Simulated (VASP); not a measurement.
# Cd16Te15Se (a cell with a defect) in VASP: electric field gradients with PBE

Aim: the electric field gradients of Cd16Te15Se (a cell with a defect) with PBE.

Program: VASP 6.6.1. These are calculated values, not measurements. Logs are shortened: lines on timing, memory, paths and dates and some standing lists are left out, and cuts for length are marked.

**1. The cell of the first run**

The cell holds a defect, 32 atoms: a = 11.356 Å, b = 11.356 Å, c = 11.356 Å, α = 109.47°, β = 109.47°, γ = 109.47°.

**2. Electric field gradients, PBE, collinear spin**

INCAR

```
SYSTEM = Cd16Te15Se
  PREC = Accurate
  ENCUT = 400
  EDIFF = 1E-8
  ISMEAR = 0
  SIGMA = 0.01
  LREAL = .False.
  LASPH = .True.
  NELM = 200
  ALGO = Normal
  ISIF = 2
  LWAVE = .False.
  LCHARG = .False.
  ISPIN = 2
  MAGMOM = 0.01 0.01 0.04 0.01 0.01 0.01 0.01 0.01 0.01 0.04 0.01 0.01 0.01 0.01 0.04 0.04 0.01 0.01 0.01 0.01 0.01 0.01 0.01 0.01 0.01 0.01 0.01 0.01 0.01 0.01 0.01 0.02
  LORBIT = 11
  NUPDOWN = 1.0
  GGA = PE
  LEFG = .True.
  NELECT = 289.0
  NBANDS = 170
  GGA_COMPAT = .False.
```

KPOINTS

```
Automatic mesh
0
Gamma
  1 1 1
  0.25 0.25 0.25
```

POSCAR

```
Cd16Te15Se
1.0
   -6.5562488702      6.5562488702     -6.5562488702
    6.5562488702      6.5562488702      6.5562488702
    6.5562488702     -6.5562488702     -6.5562488702
Cd Te Se
16 15 1
Direct
    0.0032878870      0.0026996704      0.0026996704
   -0.0005882166      0.2467121130      0.7494117834
   -0.0136905359      0.5000000000      0.5000000000
   -0.0005882166      0.7494117834      0.2467121130
    0.2526996704      0.0026996704      0.7532878870
    0.2473003296      0.2505882166      0.5000000000
    0.2473003296      0.5000000000      0.2505882166
    0.2526996704      0.7532878870      0.0026996704
    0.5005882166     -0.0026996704      0.5000000000
    0.5136905359      0.2636905359      0.2636905359
    0.5005882166      0.5000000000     -0.0026996704
    0.4967121130      0.7494117834      0.7494117834
    0.7500000000     -0.0026996704      0.2505882166
    0.7500000000      0.2505882166     -0.0026996704
    0.7500000000      0.5000000000      0.7363094641
    0.7500000000      0.7363094641      0.5000000000
   -0.0010294248     -0.0038396505      0.7489705752
   -0.0028102257      0.2510294248      0.5000000000
   -0.0028102257      0.5000000000      0.2510294248
   -0.0010294248      0.7489705752     -0.0038396505
    0.2500000000      0.0000000000      0.5000000000
    0.2538396505      0.2528102257      0.2528102257
    0.2500000000      0.5000000000      0.0000000000
    0.2461603495      0.7489705752      0.7489705752
    0.5028102257      0.0038396505      0.2528102257
    0.5028102257      0.2528102257      0.0038396505
    0.5010294248      0.5000000000      0.7471897743
    0.5010294248      0.7471897743      0.5000000000
    0.7500000000      0.0000000000      0.0000000000
    0.7500000000      0.2510294248      0.7471897743
    0.7500000000      0.7471897743      0.2510294248
    0.7500000000      0.5000000000      0.5000000000
```

Potentials or basis: VASP PAW PBE potentials, release 64 (Cd, Te, Se).

Launch:

```console
$ cat potpaw_PBE.64/Cd/POTCAR potpaw_PBE.64/Te/POTCAR potpaw_PBE.64/Se/POTCAR > POTCAR
$ mpirun -np 1 vasp_std > vasp.out
```

OUTCAR:

```text
SYSTEM = Cd16Te15Se
   PREC = Accurate
   ENCUT = 400
   EDIFF = 1E-8
   ISMEAR = 0
   LREAL = .False.
   LASPH = .True.
   NELM = 200
   ISIF = 2
   ISPIN = 2
   LORBIT = 11
   NUPDOWN = 1.0
   GGA = PE
   NELECT = 289.0

 ion  position               nearest neighbor table
   1  0.003  0.003  0.003-  17 2.84  20 2.84  22 2.84  29 2.86
   2  0.999  0.247  0.749-  18 2.84  30 2.84  17 2.84  23 2.86
   3  0.986  0.500  0.500-  32 2.68  19 2.87  18 2.87  24 2.87
   4  0.999  0.749  0.247-  19 2.84  31 2.84  20 2.84  21 2.86
   5  0.253  0.003  0.753-  17 2.84  24 2.84  26 2.84  21 2.86
   6  0.247  0.251  0.500-  22 2.84  27 2.84  18 2.84  21 2.86
[... 24 lines left out ...]
  31  0.750  0.747  0.251-   4 2.84  11 2.84  13 2.84  16 2.87
  32  0.750  0.500  0.500-   3 2.68  10 2.68  15 2.68  16 2.68

  LATTYP: Found a body centered cubic cell.
 ALAT       =    13.1124977404

  Lattice vectors:

 A1 = (  -6.5562488702,   6.5562488702,  -6.5562488702)
 A2 = (   6.5562488702,   6.5562488702,   6.5562488702)
 A3 = (   6.5562488702,  -6.5562488702,  -6.5562488702)

Analysis of symmetry for initial positions (statically):
=====================================================================
 Subroutine PRICEL returns:
 Original cell was already a primitive cell.

 Routine SETGRP: Setting up the symmetry group for a
 body centered cubic supercell.

 Subroutine GETGRP returns: Found 24 space group operations
 (whereof  2 operations were pure point group operations)
 out of a pool of 48 trial point group operations.

The static configuration has the point symmetry C_1h.
 The point group associated with its full space group is T_d .

Analysis of symmetry for dynamics (positions and initial velocities):
=====================================================================
 Subroutine PRICEL returns:
 Original cell was already a primitive cell.

 Routine SETGRP: Setting up the symmetry group for a
 body centered cubic supercell.

 Subroutine GETGRP returns: Found 24 space group operations
 (whereof  2 operations were pure point group operations)
 out of a pool of 48 trial point group operations.

The dynamic configuration has the point symmetry C_1h.
 The point group associated with its full space group is T_d .

Analysis of structural, dynamic, and magnetic symmetry:
=====================================================================
 Subroutine PRICEL returns:
 Original cell was already a primitive cell.

 Routine SETGRP: Setting up the symmetry group for a
 body centered cubic supercell.

 Subroutine GETGRP returns: Found 24 space group operations
 (whereof  2 operations were pure point group operations)
 out of a pool of 48 trial point group operations.

The overall configuration has the point symmetry C_1h.
 The point group associated with its full space group is T_d .

 Subroutine INISYM returns: Found 24 space group operations
 (whereof  2 operations are pure point group operations),
 and found     1 'primitive' translations

----------------------------------------------------------------------------------------

                                     Primitive cell

  volume of cell :    1127.2657

  direct lattice vectors                    reciprocal lattice vectors
    -6.556248870  6.556248870 -6.556248870     0.000000000  0.076263121 -0.076263121
     6.556248870  6.556248870  6.556248870     0.076263121  0.076263121  0.000000000
     6.556248870 -6.556248870 -6.556248870     0.076263121  0.000000000 -0.076263121

  length of vectors
    11.355756150 11.355756150 11.355756150     0.107852340  0.107852340  0.107852340

  position of ions in fractional coordinates (direct lattice)
     0.003287887  0.002699670  0.002699670
     0.999411783  0.246712113  0.749411783
     0.986309464  0.500000000  0.500000000
     0.999411783  0.749411783  0.246712113
     0.252699670  0.002699670  0.753287887
     0.247300330  0.250588217  0.500000000
[... 24 lines left out ...]
     0.750000000  0.747189774  0.251029425
     0.750000000  0.500000000  0.500000000

  ion indices of the primitive-cell ions
   primitive index   ion index
                 1           1
                 2           2
[... 123 lines left out ...]
  free energy    TOTEN  =       -73.13596669 eV

  energy without entropy =      -73.13596669  energy(sigma->0) =      -73.13596669

 E-fermi :   1.6235     XC(G=0):  -8.4228

 val. band max:        3.6030711336   @ k =   0.2500   0.2500   0.2500
 cond. band min:       3.6716746409   @ k =   0.2500   0.2500   0.2500
 fundamental gap:      0.0686035073
 Fermi energy:         3.6593165919

 spin component 1

 k-point     1 :       0.2500    0.2500    0.2500
  band No.  band energies     occupation
      1     -10.3826      1.00000
      2      -8.8380      1.00000
      3      -8.8380      1.00000
      4      -8.8380      1.00000
      5      -8.7772      1.00000
      6      -8.6056      1.00000
[... 148 lines left out ...]
    155       4.8702      0.00000
    156       4.8702      0.00000
 Fermi energy:         1.6234896965

 spin component 2

 k-point     1 :       0.2500    0.2500    0.2500
  band No.  band energies     occupation
      1     -10.3574      1.00000
      2      -8.8255      1.00000
      3      -8.8255      1.00000
      4      -8.8255      1.00000
      5      -8.7642      1.00000
      6      -8.5952      1.00000
[... 148 lines left out ...]
    155       4.8847      0.00000
    156       4.8847      0.00000
 [bands above 156 left out]

------------------------ aborting loop because EDIFF is reached ----------------------------------------

  FORCE on cell =-STRESS in cart. coord.  units (eV):
  Direction    XX          YY          ZZ          XY          YZ          ZX
  --------------------------------------------------------------------------------------
  -------------------------------------------------------------------------------------
  Total       14.5666486     14.5666486     14.5666486      0.0000000      0.0000000     -0.0000000
  in kB       20.7035081     20.7035081     20.7035081      0.0000000      0.0000000     -0.0000000
  external PRESSURE =      20.7035081 kB  Pullay stress =       0.0000000 kB

 VOLUME and BASIS-vectors are now :
 -----------------------------------------------------------------------------
  energy-cutoff  :      400.00
  volume of cell :     1127.27
      direct lattice vectors                 reciprocal lattice vectors
    -6.556248870  6.556248870 -6.556248870     0.000000000  0.076263121 -0.076263121
     6.556248870  6.556248870  6.556248870     0.076263121  0.076263121  0.000000000
     6.556248870 -6.556248870 -6.556248870     0.076263121  0.000000000 -0.076263121

 POSITION                                       TOTAL-FORCE (eV/Angst)
 -----------------------------------------------------------------------------------
      0.01384      0.02156     -0.02156         0.017532     -0.003125      0.003125
     -0.02156      3.25657     -9.84822         0.003125      0.003125     -0.017532
      0.08976      6.46649     -6.46649        -0.005628      0.005628     -0.005628
     -0.02156      9.84822     -3.25657         0.003125      0.017532     -0.003125
      3.29968     -3.26428     -6.57781        -0.003125      0.017532      0.003125
      3.29968     -0.01384     -3.25657        -0.003125     -0.017532     -0.003125
[... 24 lines left out ...]
      1.62739      8.17014     -1.66424         0.001726      0.005240      0.005240
      1.63906      4.91719     -4.91719         0.000000      0.000000     -0.000000
 -----------------------------------------------------------------------------------
    total drift:                               -0.000039     -0.000047      0.000039

  FREE ENERGIE OF THE ION-ELECTRON SYSTEM (eV)
  ---------------------------------------------------
  free  energy   TOTEN  =       -73.1359666900 eV

  energy  without entropy=      -73.1359666900  energy(sigma->0) =      -73.13596669

 Electric field gradients (V/A^2)
---------------------------------------------------------------------
 ion       V_xx      V_yy      V_zz      V_xy      V_xz      V_yz
---------------------------------------------------------------------
   1      -5.544     2.772     2.772    -5.096     5.096     0.886
   2       2.772     2.772    -5.543    -0.885    -5.094    -5.094
   3       0.000    -0.000    -0.000    11.362   -11.362    11.360
   4       2.772    -5.543     2.772     5.094     0.885    -5.094
   5       2.772    -5.544     2.772    -5.096     0.886     5.096
   6       2.773    -5.544     2.772     5.094    -0.885     5.094
[... 24 lines left out ...]
  31     -14.626     7.313     7.313     3.829     3.830     4.020
  32      -0.000     0.000     0.000    -0.001     0.001     0.001
---------------------------------------------------------------------

 Electric field gradients after diagonalization (V/A^2)
 (convention: |V_zz| > |V_xx| > |V_yy|)
----------------------------------------------------------------------
 ion       V_xx      V_yy      V_zz     asymmetry (V_yy - V_xx)/ V_zz
----------------------------------------------------------------------
   1       6.279     3.658    -9.936       0.264
   2       6.278     3.656    -9.934       0.264
   3      11.362    11.360   -22.723       0.000
   4       6.278     3.656    -9.934       0.264
   5       6.279     3.658    -9.936       0.264
   6       6.278     3.657    -9.935       0.264
[... 24 lines left out ...]
  31      12.418     3.293   -15.711       0.581
  32       0.001     0.001    -0.002       0.000
----------------------------------------------------------------------

           NMR quadrupolar parameters

 Cq : quadrupolar parameter    Cq=e*Q*V_zz/h
 eta: asymmetry parameters     (V_yy - V_xx)/ V_zz
 Q  : nuclear electric quadrupole moment in mb (millibarn)
----------------------------------------------------------------------
 ion       Cq(MHz)       eta       Q (mb)
----------------------------------------------------------------------
   1      -0.024       0.264       1.000
   2      -0.024       0.264       1.000
   3      -0.055       0.000       1.000
   4      -0.024       0.264       1.000
   5      -0.024       0.264       1.000
   6      -0.024       0.264       1.000
[... 24 lines left out ...]
  31      -0.038       0.581       1.000
  32      -0.000       0.000       1.000
----------------------------------------------------------------------

 total charge

# of ion       s       p       d       tot
------------------------------------------
    1        0.467   0.299   9.530  10.297
    2        0.467   0.299   9.530  10.297
    3        0.482   0.279   9.532  10.293
    4        0.467   0.299   9.530  10.297
    5        0.467   0.299   9.530  10.297
    6        0.467   0.299   9.530  10.297
[... 24 lines left out ...]
   31        1.354   2.056   0.019   3.429
   32        1.473   2.346   0.018   3.837
--------------------------------------------------
tot         29.298  37.902 152.793 219.994

 magnetization (x)

# of ion       s       p       d       tot
------------------------------------------
    1        0.006   0.003  -0.000   0.009
    2        0.006   0.003  -0.000   0.009
    3        0.040   0.003  -0.001   0.042
    4        0.006   0.003  -0.000   0.009
    5        0.006   0.003  -0.000   0.009
    6        0.006   0.003  -0.000   0.009
[... 24 lines left out ...]
   31        0.006   0.005   0.001   0.012
   32        0.031  -0.009   0.000   0.022
--------------------------------------------------
tot          0.338   0.114   0.009   0.461
```

Wall time 25 min (1 thread of AMD EPYC 7R13, shared host); peak memory 1.4 GiB.

What came out:

```
Free energy                                           : -73.1360 eV
Largest force                                         : 0.018 eV/Å
Net moment                                            : 1.00 μB per cell
Site moments                                          : Cd +0.01, +0.04 (each value once); Te +0.01; Se +0.02 μB
Largest electric field gradient by atom               : Cd -9.9, -22.7 (each value once); Te -15.7, -38.0 (each value once); Se -0.0 V/Å²
Valence electrons inside the program's atomic spheres : Cd 10.30, 10.29 (each value once); Te 3.43, 3.42 (each value once); Se 3.84
```

Forces on the atoms (eV/Å):
```
Cd   0.018 -0.003  0.003
Cd   0.003  0.003 -0.018
Cd  -0.006  0.006 -0.006
Cd   0.003  0.018 -0.003
Cd  -0.003  0.018  0.003
Cd  -0.003 -0.018 -0.003
Cd  -0.003  0.003  0.018
Cd  -0.003 -0.003 -0.018
Cd   0.003 -0.018  0.003
Cd  -0.006 -0.006  0.006
Cd   0.003 -0.003  0.018
Cd   0.018  0.003 -0.003
Cd  -0.018  0.003  0.003
Cd  -0.018 -0.003 -0.003
Cd   0.006 -0.006 -0.006
Cd   0.006  0.006  0.006
Te   0.005  0.005  0.002
Te  -0.005  0.002 -0.005
Te  -0.005  0.005 -0.002
Te   0.005 -0.002 -0.005
Te   0.000  0.000  0.000
Te  -0.002 -0.005  0.005
Te   0.000  0.000  0.000
Te  -0.002  0.005 -0.005
Te  -0.005 -0.005  0.002
Te  -0.005 -0.002  0.005
Te   0.005 -0.005 -0.002
Te   0.005  0.002  0.005
Te   0.000  0.000  0.000
Te   0.002 -0.005 -0.005
Te   0.002  0.005  0.005
Se   0.000  0.000  0.000
```

Electric field gradients, principal values (V/Å²):
```tsv
atom	least	middle	greatest (by size)
1 Cd	3.658	6.279	-9.936
2 Cd	3.656	6.278	-9.934
3 Cd	11.360	11.362	-22.723
4 Cd	3.656	6.278	-9.934
5 Cd	3.658	6.279	-9.936
6 Cd	3.657	6.278	-9.935
7 Cd	3.657	6.278	-9.935
8 Cd	3.658	6.279	-9.936
9 Cd	3.657	6.278	-9.935
10 Cd	11.361	11.361	-22.721
11 Cd	3.657	6.278	-9.935
12 Cd	3.656	6.278	-9.934
13 Cd	3.657	6.278	-9.935
14 Cd	3.657	6.278	-9.935
15 Cd	11.360	11.362	-22.723
16 Cd	11.360	11.362	-22.723
17 Te	3.293	12.418	-15.711
18 Te	3.293	12.418	-15.711
19 Te	3.293	12.418	-15.711
20 Te	3.293	12.418	-15.711
21 Te	18.981	18.984	-37.964
22 Te	3.294	12.416	-15.710
23 Te	18.981	18.984	-37.964
24 Te	3.293	12.418	-15.711
25 Te	3.294	12.416	-15.710
26 Te	3.294	12.416	-15.710
27 Te	3.293	12.418	-15.711
28 Te	3.293	12.418	-15.711
29 Te	18.981	18.984	-37.964
30 Te	3.293	12.418	-15.711
31 Te	3.293	12.418	-15.711
32 Se	0.001	0.001	-0.002
```

Caveat: the k points lie up to 0.68 Å⁻¹ apart; the cell carries a net charge on a neutralising background, which shifts energy and pressure; the cell is charged against a uniform background, so pressure and absolute levels hang on convention; without QUAD_EFG the Cq values of the log hold for a quadrupole moment of 1 mb, not for the nuclei; spin-orbit coupling is left out, which moves the levels of the heavy elements; the total moment is fixed, so each spin has its own Fermi level.
